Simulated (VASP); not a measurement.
# BiClO (P4/nmm) in VASP: notebook, part 2 of 2

VASP 6.6.1. Earlier steps stand in the parts before.

### Step 3. Single point, r2SCAN

This run uses another cell than the first one, of 19.15 Å³/atom.

The input, POSCAR:

```
BiClO
1.0
    3.8938180345      0.0000000000      0.0000000000
    0.0000000000      3.8938180345      0.0000000000
    0.0000000000      0.0000000000      7.5769173850
Bi Cl O
2 2 2
Direct
    0.0000000000      0.5000000000      0.8342325360
    0.5000000000      0.0000000000      0.1657674640
    0.5000000000      0.0000000000      0.6554200940
    0.0000000000      0.5000000000      0.3445799060
    0.0000000000      0.0000000000      0.0000000000
    0.5000000000      0.5000000000      0.0000000000
```

The input, INCAR.step1:

```
  PREC = Accurate
  ENCUT = 520
  ISMEAR = 0
  SIGMA = 0.02
  LREAL = False
  LASPH = True
  NELM = 60
  NBANDS = 37
  GGA = PE
  ALGO = Normal
  EDIFF = 1E-4
  LWAVE = True
  LCHARG = False
```

The input, INCAR.step2:

```
  PREC = Accurate
  ENCUT = 520
  EDIFF = 1E-7
  ISMEAR = 0
  SIGMA = 0.02
  LREAL = False
  LASPH = True
  NELM = 60
  ALGO = Normal
  ISIF = 2
  LWAVE = False
  LCHARG = False
  METAGGA = R2SCAN
  LMIXTAU = True
  NBANDS = 37
  ISTART = 1
```

The input, KPOINTS:

```
regular mesh
0
Gamma
  6 6 4
```

Potentials or basis: VASP PAW PBE potentials, release 64 (Bi_d, Cl, O).

The run is started by

```bash
cat potpaw_PBE.64/Bi_d/POTCAR potpaw_PBE.64/Cl/POTCAR potpaw_PBE.64/O/POTCAR > POTCAR
cp INCAR.step1 INCAR
mpirun -np 1 vasp_std > vasp.out
cp INCAR.step2 INCAR
mpirun -np 1 vasp_std > vasp.out
```

OUTCAR:

```text
PREC = Accurate
   ENCUT = 520
   EDIFF = 1E-7
   ISMEAR = 0
   LREAL = False
   LASPH = True
   NELM = 60
   ISIF = 2
   METAGGA = R2SCAN
   ISTART = 1

 ion  position               nearest neighbor table
   1  0.000  0.500  0.834-   5 2.32   6 2.32   5 2.32   6 2.32   3 3.07   3 3.07   3 3.07   3 3.07
                             2 3.73   2 3.73   2 3.73   2 3.73
   2  0.500  0.000  0.166-   5 2.32   6 2.32   6 2.32   5 2.32   4 3.07   4 3.07   4 3.07   4 3.07
                             1 3.73   1 3.73   1 3.73   1 3.73
   3  0.500  0.000  0.655-   1 3.07   1 3.07   1 3.07   1 3.07
   4  0.000  0.500  0.345-   2 3.07   2 3.07   2 3.07   2 3.07
   5  0.000  0.000  0.000-   1 2.32   2 2.32   1 2.32   2 2.32
   6  0.500  0.500  0.000-   1 2.32   2 2.32   2 2.32   1 2.32

  LATTYP: Found a simple tetragonal cell.
 ALAT       =     3.8938180345
 C/A-ratio  =     1.9458837875

  Lattice vectors:

 A1 = (   3.8938180345,   0.0000000000,   0.0000000000)
 A2 = (   0.0000000000,   3.8938180345,   0.0000000000)
 A3 = (   0.0000000000,   0.0000000000,   7.5769173850)

Analysis of symmetry for initial positions (statically):
=====================================================================
[... 182 lines left out ...]

 E-fermi :   4.1573     XC(G=0): -10.6944

 val. band max:        4.0426807903   @ k =   0.3333   0.0000   0.5000
 cond. band min:       7.0916294682   @ k =   0.0000   0.0000   0.5000
 fundamental gap:      3.0489486779
 Fermi energy:         4.1573126548

 k-point     1 :       0.0000    0.0000    0.0000
  band No.  band energies     occupation
      1     -18.5780      2.00000
      2     -18.3284      2.00000
      3     -18.3284      2.00000
      4     -18.3276      2.00000
      5     -18.3137      2.00000
      6     -18.2816      2.00000
[... 949 lines left out ...]
     36      14.8921      0.00000
     37      15.5911      0.00000

 [... further k-points ...]
[... 5 lines left out ...]
  --------------------------------------------------------------------------------------
  -------------------------------------------------------------------------------------
  Total        0.2274461      0.2274461      0.1972860      0.0000000     -0.0000000      0.0000000
  in kB        3.1720884      3.1720884      2.7514585      0.0000000     -0.0000000      0.0000000
  external PRESSURE =       3.0318784 kB  Pullay stress =       0.0000000 kB

 VOLUME and BASIS-vectors are now :
 -----------------------------------------------------------------------------
  energy-cutoff  :      520.00
  volume of cell :      114.88
      direct lattice vectors                 reciprocal lattice vectors
     3.893818035  0.000000000  0.000000000     0.256817343  0.000000000  0.000000000
     0.000000000  3.893818035  0.000000000     0.000000000  0.256817343  0.000000000
     0.000000000  0.000000000  7.576917385     0.000000000  0.000000000  0.131979795

 POSITION                                       TOTAL-FORCE (eV/Angst)
 -----------------------------------------------------------------------------------
      0.00000      1.94691      6.32091        -0.000000      0.000000     -0.107305
      1.94691      0.00000      1.25601        -0.000000      0.000000      0.107305
      1.94691      0.00000      4.96606        -0.000000      0.000000     -0.008313
      0.00000      1.94691      2.61085        -0.000000     -0.000000      0.008313
      0.00000      0.00000      0.00000        -0.000000      0.000000      0.000000
      1.94691      1.94691      0.00000         0.000000     -0.000000      0.000000
 -----------------------------------------------------------------------------------
    total drift:                                0.000000      0.000000     -0.000000

  FREE ENERGIE OF THE ION-ELECTRON SYSTEM (eV)
  ---------------------------------------------------
  free  energy   TOTEN  =      -149.5058046617 eV

  energy  without entropy=     -149.5058046617  energy(sigma->0) =     -149.50580466
```

OUTCAR.step1:

```text
PREC = Accurate
   ENCUT = 520
   ISMEAR = 0
   LREAL = False
   LASPH = True
[... 1201 lines left out ...]
      1.94691      0.00000      4.96606        -0.000000     -0.000000     -0.059783
      0.00000      1.94691      2.61085        -0.000000     -0.000000      0.059783
      0.00000      0.00000      0.00000        -0.000000     -0.000000     -0.000000
      1.94691      1.94691      0.00000        -0.000000      0.000000     -0.000000
 -----------------------------------------------------------------------------------
    total drift:                                0.000000      0.000000     -0.000000

  FREE ENERGIE OF THE ION-ELECTRON SYSTEM (eV)
  ---------------------------------------------------
  free  energy   TOTEN  =       -28.8543039852 eV

  energy  without entropy=      -28.8543039852  energy(sigma->0) =      -28.85430399
```

OSZICAR.step1:

```text
N       E                     dE             d eps       ncg     rms          rms(c)
DAV:   1     0.660711028568E+03    0.66071E+03   -0.27677E+04  2220   0.173E+03
DAV:   2     0.654561342332E+02   -0.59525E+03   -0.57324E+03  2300   0.478E+02
DAV:   3    -0.283953447421E+02   -0.93851E+02   -0.90623E+02  2659   0.188E+02
DAV:   4    -0.332289324013E+02   -0.48336E+01   -0.47894E+01  2593   0.449E+01
DAV:   5    -0.333963409596E+02   -0.16741E+00   -0.16731E+00  2996   0.876E+00    0.126E+01
DAV:   6    -0.289464501521E+02    0.44499E+01   -0.15287E+01  3424   0.420E+01    0.543E+00
DAV:   7    -0.288555166433E+02    0.90934E-01   -0.33432E+00  2478   0.968E+00    0.313E+00
DAV:   8    -0.288602441299E+02   -0.47275E-02   -0.58464E-01  2686   0.402E+00    0.143E+00
DAV:   9    -0.288527689630E+02    0.74752E-02   -0.53643E-02  3163   0.183E+00    0.518E-01
DAV:  10    -0.288541205903E+02   -0.13516E-02   -0.15344E-02  2601   0.916E-01    0.115E-01
DAV:  11    -0.288542424684E+02   -0.12188E-03   -0.94770E-04  2861   0.207E-01    0.463E-02
DAV:  12    -0.288543039852E+02   -0.61517E-04   -0.20434E-04  2181   0.915E-02
   1 F= -.28854304E+02 E0= -.28854304E+02  d E =-.609345E-17
```

Run time: 10 min. Hardware: 1 thread of Intel Xeon 8259CL, shared host; peak memory 0.29 GiB.

Results:

```yaml
Free_energy: -149.5058 eV
Pressure: 0.3 GPa
Largest_force: 0.107 eV/Å
Band_gap_on_the_k_mesh: 3.05 eV (least direct gap 3.44 eV)
```

Forces in eV/Å, atoms in the order of the input:
```
Bi   0.000  0.000 -0.107
Bi   0.000  0.000  0.107
Cl   0.000  0.000 -0.008
Cl   0.000  0.000  0.008
O    0.000  0.000  0.000
O    0.000  0.000  0.000
```

Caveat: the PAW data sets were made with another functional, which shifts forces and pressure a little; spin-orbit coupling is left out, which moves the levels of the heavy elements. A k mesh can miss the band edges.
